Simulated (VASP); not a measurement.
# FeBiO3: structure and properties in VASP, part 6 of 11

Aim: relax FeBiO3 with LDA + U, compute its properties on that cell and hold them against experiment. The start is a cell from a database of measured crystal structures.

VASP 6.6.1; LDA, DFT+U (Fe d 5 eV), spin-polarised from a ferromagnetic start; plane waves and PAW (Fe, Bi_d, O).

Still holding for the runs below: The magnetic state follows from one typed start and may not be the lowest. The valence top and the conduction bottom belong to opposite spins.

So far, gap on the k-mesh (eV): 1.41 in steps 2, 3 and 4. The relaxed cell has a = 5.501, c = 13.543 Å (conventional setting).

### 6. Total and projected DOS (LDA + U)

A density of states needs more k-points than a total energy; ISMEAR = -5 takes tetrahedra, and LORBIT projects the states on the PAW spheres. The mesh is finer than in the run before.

INCAR reads:

```
SYSTEM = FeBiO3
PREC = Accurate
ENCUT = 520
EDIFF = 1E-06
NELM = 100
ISMEAR = -5
SIGMA = 0.05
LREAL = .FALSE.
ALGO = Normal
GGA = CA
NBANDS = 76
ISPIN = 2
MAGMOM = 4.35 4.35 0.019 0.019 0.186 0.186 0.186 0.186 0.186 0.186
LDAU = .TRUE.
LDAUTYPE = 2
LDAUL = 2 -1 -1
LDAUU = 5 0 0
LDAUJ = 0 0 0
LDAUPRINT = 1
LASPH = .TRUE.
LMAXMIX = 4
LORBIT = 11
LWAVE = .FALSE.
LCHARG = .FALSE.
KPAR = 8
NEDOS = 2001
```

POSCAR reads:

```
FeBiO3
1.0
    2.7504224787      1.5879571585      4.5143035215
   -2.7504224787      1.5879571585      4.5143035215
    0.0000000000     -3.1759143169      4.5143035215
Fe Bi O
2 2 6
Direct
    0.2217903325      0.2217903325      0.2217903325
    0.7217903325      0.7217903325      0.7217903325
    0.9953359367      0.9953359367      0.9953359367
    0.4953359367      0.4953359367      0.4953359367
    0.3919363528      0.5364934823      0.9385438958
    0.9385438958      0.3919363528      0.5364934823
    0.5364934823      0.9385438958      0.3919363528
    0.4385438958      0.0364934823      0.8919363528
    0.0364934823      0.8919363528      0.4385438958
    0.8919363528      0.4385438958      0.0364934823
```

KPOINTS reads:

```
Automatic mesh
0
Gamma
9 9 9
0 0 0
```

PAW data sets: Fe, Bi_d and O (LDA family, release 64).

On the command line:

```console
$ mpirun -np 8 vasp_std
```

The log of the run:

```text
[... set-up lines as in an earlier step ...]
 entering main loop
       N       E                     dE             d eps       ncg     rms          rms(c)
DAV:   1     0.106972056481E+04    0.10697E+04   -0.34512E+04 26028   0.136E+03
DAV:   2     0.115193239323E+03   -0.95453E+03   -0.84658E+03 26184   0.412E+02
DAV:   3    -0.753663593070E+02   -0.19056E+03   -0.17830E+03 27836   0.180E+02
DAV:   4    -0.863684692912E+02   -0.11002E+02   -0.10892E+02 30664   0.476E+01
DAV:   5    -0.866709477383E+02   -0.30248E+00   -0.30233E+00 34632   0.788E+00    0.427E+01
DAV:   6    -0.693018137281E+02    0.17369E+02   -0.41263E+01 40144   0.873E+01    0.632E+01
DAV:   7    -0.697744596821E+02   -0.47265E+00   -0.11655E+01 32120   0.256E+01    0.304E+01
DAV:   8    -0.695064071842E+02    0.26805E+00   -0.14143E+00 36264   0.519E+00    0.212E+01
DAV:   9    -0.693856849525E+02    0.12072E+00   -0.30720E-01 35036   0.691E+00    0.831E+00
DAV:  10    -0.694043036031E+02   -0.18619E-01   -0.80688E-02 30972   0.354E+00    0.166E+00
DAV:  11    -0.693956506184E+02    0.86530E-02   -0.16451E-02 35168   0.152E+00    0.931E-01
DAV:  12    -0.693935645246E+02    0.20861E-02   -0.90011E-03 35912   0.106E+00    0.430E-01
DAV:  13    -0.693940796016E+02   -0.51508E-03   -0.43561E-03 31720   0.263E-01    0.123E-01
DAV:  14    -0.693941295872E+02   -0.49986E-04   -0.29019E-04 33968   0.103E-01    0.534E-02
DAV:  15    -0.693941183664E+02    0.11221E-04   -0.54320E-05 33208   0.727E-02    0.207E-02
DAV:  16    -0.693941162629E+02    0.21035E-05   -0.57087E-06 33732   0.205E-02    0.266E-02
DAV:  17    -0.693941163688E+02   -0.10582E-06   -0.24435E-06 18232   0.729E-03
   1 F= -.69394116E+02 E0= -.69394116E+02  d E =0.000000E+00  mag=    10.0000
```

The job ended after 2.5 min (8 MPI ranks of Intel Xeon 6975P-C (Granite Rapids), shared host; peak memory 8 GiB; 20 min of CPU time).

From OUTCAR (step 6):

```text
   k-points           NKPTS =     85   k-points in BZ     NKDIM =     85   number of bands    NBANDS=     76

   NELECT =      82.0000    total number of electrons

atom =   1  type =  1  l = 2

 onsite density matrix

spin component  1

  1.0209 -0.0301  0.0000 -0.0336  0.0000
 -0.0301  1.0441  0.0000 -0.0000 -0.0336
  0.0000  0.0000  0.9861  0.0000  0.0000
 -0.0336 -0.0000  0.0000  1.0441  0.0301
  0.0000 -0.0336  0.0000  0.0301  1.0209

spin component  2

  0.1593 -0.0436  0.0000 -0.0713  0.0000
 -0.0436  0.2035 -0.0000  0.0000 -0.0713
  0.0000 -0.0000  0.0922  0.0000  0.0000
 -0.0713  0.0000  0.0000  0.2035  0.0436
  0.0000 -0.0713  0.0000  0.0436  0.1593

 occupancies and eigenvectors

  o =  0.0922  v =  0.0000  0.0000  0.0000  0.0000  0.0000 -0.0000 -0.0000  1.0000  0.0000 -0.0000      0.0000  0.0000  0.0000  0.0000  0.0000  0.0000  0.0000  0.0000  0.0000  0.0000
  o =  0.0950  v =  0.0000  0.0000  0.0000  0.0000  0.0000  0.1844  0.5802  0.0000 -0.1887  0.7706      0.0000  0.0000  0.0000  0.0000  0.0000  0.0000  0.0000  0.0000  0.0000  0.0000
  o =  0.0950  v =  0.0000  0.0000  0.0000  0.0000  0.0000  0.7706  0.1887  0.0000  0.5802 -0.1844      0.0000  0.0000  0.0000  0.0000  0.0000  0.0000  0.0000  0.0000  0.0000  0.0000
  o =  0.2679  v =  0.0000  0.0000  0.0000  0.0000  0.0000 -0.5784  0.1772  0.0000  0.7723  0.1941      0.0000  0.0000  0.0000  0.0000  0.0000  0.0000  0.0000  0.0000  0.0000  0.0000
  o =  0.2679  v =  0.0000  0.0000  0.0000  0.0000  0.0000  0.1941 -0.7723  0.0000  0.1772  0.5784      0.0000  0.0000  0.0000  0.0000  0.0000  0.0000  0.0000  0.0000  0.0000  0.0000
  o =  0.9860  v =  0.2455  0.5611 -0.0000 -0.2464  0.7511  0.0000  0.0000  0.0000  0.0000  0.0000      0.0000  0.0000  0.0000  0.0000  0.0000  0.0000  0.0000  0.0000  0.0000  0.0000
  o =  0.9860  v =  0.7511  0.2464 -0.0000  0.5611 -0.2455  0.0000  0.0000  0.0000  0.0000  0.0000      0.0000  0.0000  0.0000  0.0000  0.0000  0.0000  0.0000  0.0000  0.0000  0.0000
  o =  0.9861  v =  0.0000  0.0000  1.0000 -0.0000  0.0000  0.0000  0.0000  0.0000  0.0000  0.0000      0.0000  0.0000  0.0000  0.0000  0.0000  0.0000  0.0000  0.0000  0.0000  0.0000
  o =  1.0791  v = -0.5576  0.2350  0.0000  0.7545  0.2542  0.0000  0.0000  0.0000  0.0000  0.0000      0.0000  0.0000  0.0000  0.0000  0.0000  0.0000  0.0000  0.0000  0.0000  0.0000
  o =  1.0791  v =  0.2542 -0.7545 -0.0000  0.2350  0.5576  0.0000  0.0000  0.0000  0.0000  0.0000      0.0000  0.0000  0.0000  0.0000  0.0000  0.0000  0.0000  0.0000  0.0000  0.0000

atom =   2  type =  1  l = 2

 onsite density matrix

spin component  1

  1.0209  0.0301 -0.0000 -0.0336 -0.0000
  0.0301  1.0441  0.0000  0.0000 -0.0336
 -0.0000  0.0000  0.9861 -0.0000  0.0000
 -0.0336  0.0000 -0.0000  1.0441 -0.0301
 -0.0000 -0.0336  0.0000 -0.0301  1.0209

spin component  2

  0.1593  0.0436 -0.0000 -0.0713 -0.0000
  0.0436  0.2035 -0.0000 -0.0000 -0.0713
 -0.0000 -0.0000  0.0922 -0.0000  0.0000
 -0.0713 -0.0000 -0.0000  0.2035 -0.0436
 -0.0000 -0.0713  0.0000 -0.0436  0.1593

 occupancies and eigenvectors

  o =  0.0922  v =  0.0000  0.0000  0.0000  0.0000  0.0000  0.0000 -0.0000  1.0000 -0.0000 -0.0000      0.0000  0.0000  0.0000  0.0000  0.0000  0.0000  0.0000  0.0000  0.0000  0.0000
  o =  0.0950  v =  0.0000  0.0000  0.0000  0.0000  0.0000  0.1849 -0.5803 -0.0000 -0.1883 -0.7705      0.0000  0.0000  0.0000  0.0000  0.0000  0.0000  0.0000  0.0000  0.0000  0.0000
  o =  0.0950  v =  0.0000  0.0000  0.0000  0.0000  0.0000  0.7705 -0.1883 -0.0000  0.5803  0.1849      0.0000  0.0000  0.0000  0.0000  0.0000  0.0000  0.0000  0.0000  0.0000  0.0000
  o =  0.2679  v =  0.0000  0.0000  0.0000  0.0000  0.0000 -0.5785 -0.1777 -0.0000  0.7722 -0.1938      0.0000  0.0000  0.0000  0.0000  0.0000  0.0000  0.0000  0.0000  0.0000  0.0000
  o =  0.2679  v =  0.0000  0.0000  0.0000  0.0000  0.0000  0.1938  0.7722 -0.0000  0.1777 -0.5785      0.0000  0.0000  0.0000  0.0000  0.0000  0.0000  0.0000  0.0000  0.0000  0.0000
  o =  0.9860  v =  0.2455 -0.5611  0.0000 -0.2464 -0.7511  0.0000  0.0000  0.0000  0.0000  0.0000      0.0000  0.0000  0.0000  0.0000  0.0000  0.0000  0.0000  0.0000  0.0000  0.0000
  o =  0.9860  v =  0.7511 -0.2464  0.0000  0.5611  0.2455  0.0000  0.0000  0.0000  0.0000  0.0000      0.0000  0.0000  0.0000  0.0000  0.0000  0.0000  0.0000  0.0000  0.0000  0.0000
  o =  0.9861  v = -0.0000  0.0000  1.0000  0.0000  0.0000  0.0000  0.0000  0.0000  0.0000  0.0000      0.0000  0.0000  0.0000  0.0000  0.0000  0.0000  0.0000  0.0000  0.0000  0.0000
  o =  1.0791  v = -0.5576 -0.2349 -0.0000  0.7545 -0.2543  0.0000  0.0000  0.0000  0.0000  0.0000      0.0000  0.0000  0.0000  0.0000  0.0000  0.0000  0.0000  0.0000  0.0000  0.0000
  o =  1.0791  v =  0.2543  0.7545  0.0000  0.2349 -0.5576  0.0000  0.0000  0.0000  0.0000  0.0000      0.0000  0.0000  0.0000  0.0000  0.0000  0.0000  0.0000  0.0000  0.0000  0.0000

 E-fermi :   6.3748

 spin component 1
 k-point     1 :       0.0000    0.0000    0.0000
  band No.  band energies     occupation
    ...
     42       4.9023      1.00000
     43       5.0571      1.00000
     44       5.2750      1.00000
     45       6.3537      1.00000
     46       6.3537      1.00000
     47      11.5983      0.00000
     48      11.5983      0.00000
     49      12.1133      0.00000
     50      12.1365      0.00000
     51      12.4439      0.00000
    ...

 k-point     2 :       0.1111    0.0000    0.0000
  band No.  band energies     occupation
    ...
     42       4.9252      1.00000
     43       5.2170      1.00000
     44       5.3938      1.00000
     45       6.2750      1.00000
     46       6.2890      1.00000
     47      11.2743      0.00000
     48      11.4233      0.00000
     49      12.0738      0.00000
     50      12.1425      0.00000
     51      12.3033      0.00000
    ...

  Total        0.0206736      0.0206736      0.1167454      0.0000000      0.0000000      0.0000000
  in kB        0.2799927      0.2799927      1.5811395      0.0000000      0.0000000      0.0000000
  external PRESSURE =       0.7137083 kB  Pullay stress =       0.0000000 kB

 POSITION                                       TOTAL-FORCE (eV/Angst)
 -----------------------------------------------------------------------------------
      0.00000      0.00000      3.00369        -0.000000      0.000000      0.009179
      0.00000      0.00000      9.77514        -0.000000      0.000000      0.009179
      0.00000      0.00000     13.47975        -0.000000      0.000000      0.004229
      0.00000      0.00000      6.70829        -0.000000      0.000000      0.004229
     -0.39759     -1.50643      8.42809        -0.003898     -0.006679     -0.004469
      1.50340      0.40889      8.42809         0.007733     -0.000036     -0.004469
     -1.10581      1.09754      8.42809        -0.003835      0.006715     -0.004469
      1.10581     -2.07837      6.17093         0.003835      0.006715     -0.004469
     -2.35283      0.08153      6.17093         0.003898     -0.006679     -0.004469
      1.24702      1.99685      6.17093        -0.007733     -0.000036     -0.004469
 -----------------------------------------------------------------------------------
    total drift:                               -0.000000     -0.000001      0.000123

  FREE ENERGIE OF THE ION-ELECTRON SYSTEM (eV)
  ---------------------------------------------------
  free  energy   TOTEN  =       -69.3941163688 eV

  energy  without entropy=      -69.3941163688  energy(sigma->0) =      -69.39411637

[... 9 parts as in an earlier step ...]

[... 13 further parts left out ...]
```

This step gave:

- irreducible k-points: 85
- free energy (TOTEN): -69.3941 eV
- Fermi energy: 6.375 eV
- pressure: 0.07137 GPa
- conduction bottom at k: 0.1111, 0.1111, 0
- least direct gap on the k-mesh, within one spin: 1.955 eV
- gap on the k-mesh: 1.399 eV

The density of states has structure finer than the step of the table below, so its rows give means over 1 eV, whole bins alone (the curve runs from -12.0 to 8.49 eV). Peaks (eV: height): total down -3.8: 6.78, -1.9: 6.94, 2.1: 12.8, 2.5: 6.79; total up -7.2: 8.57, -6.9: 10.0, -6.8: 10.4, -2.0: 6.94; O p up -2.3: 3.29, -2.1: 4.18, -2.0: 4.51, -0.4: 3.13; O p down -3.8: 3.38, -3.4: 2.74, -1.9: 4.47, -0.6: 2.82; Fe d up -8.4: 3.71, -7.2: 6.59, -6.9: 8.29, -6.8: 8.60.

States under -12.0 eV and over 8.5 eV are left out. The density of states by energy, zero at the valence-band top; means over each step; 7 of 16 lines; values in states/eV/cell:

```
energy (eV)  total down  total up  O p up  O p down  Fe d up  Fe d down  Bi p up
        -11           0     0.155  0.0170         0   0.0104          0   4.0e-4
        -10        1.62      1.67   0.177     0.154    0.120     0.0137  0.00530
         -9       0.377     0.318  0.0403    0.0321    0.117    0.00175  0.00143
         -8      7.1e-4      3.50   0.566    3.7e-5     2.40          0   0.0433
         -7           0      6.18   0.438         0     4.91          0   0.0425
         -6        1.32     0.690   0.187     0.564    0.273     0.0665  0.00770
         -5        3.49      2.18   0.859      1.55    0.361      0.241    0.123
         -4        3.41      3.31    1.38      1.67    0.523      0.517    0.265
         -3        3.15      2.98    1.58      1.72    0.261      0.275    0.199
         -2        4.48      4.50    2.86      2.81    0.308      0.255   0.0930
         -1        2.14      3.21    1.92      1.24    0.433      0.158   0.0405
          0      0.0391      1.32   0.799    0.0230    0.300    0.00175  0.00589
          1       0.380         0       0    0.0111        0      0.327        0
          2        6.12         0       0     0.418        0       4.96        0
          3        2.46     0.723   0.116     0.362  0.00732       1.60    0.261
          4        2.77      1.54   0.307     0.607   0.0127      0.953    0.573
          5        2.44      2.59   0.614     0.603   0.0176      0.123     1.07
          6        1.84      1.15   0.336     0.530  0.00495     0.0333    0.472
          7           0   0.00117  9.5e-5         0        0          0   4.1e-5
```

The gap on this mesh is 1.40 eV. In the top eV of the valence band the largest shares in the PAW spheres are O p 60 %, Fe d 14 % and Bi s 7 %; in the lowest eV of the conduction band, Fe d 82 % and O p 6 %. The rest lies in smaller channels or between the spheres.

[end of part 6 of 11]

[Lines on the potential files, build, host, timing and source positions are cut from VASP's logs without a mark.]

[Logs are printed without paths, hosts, clocks, repeated set-up lines and the standing remarks that a program may print on its own settings, such as how far it seeks lower states.]

[Hosts, paths, dates, database ids (printed as entryN), source tags and the programs' standing remarks are cut or masked in the printed files.]

[A measured line is paired with the nearest computed mode of its activity, which favours agreement.]

[In band tables of VASP the shares of atoms and orbitals are scaled to a sum of 1 inside the atoms' spheres.]
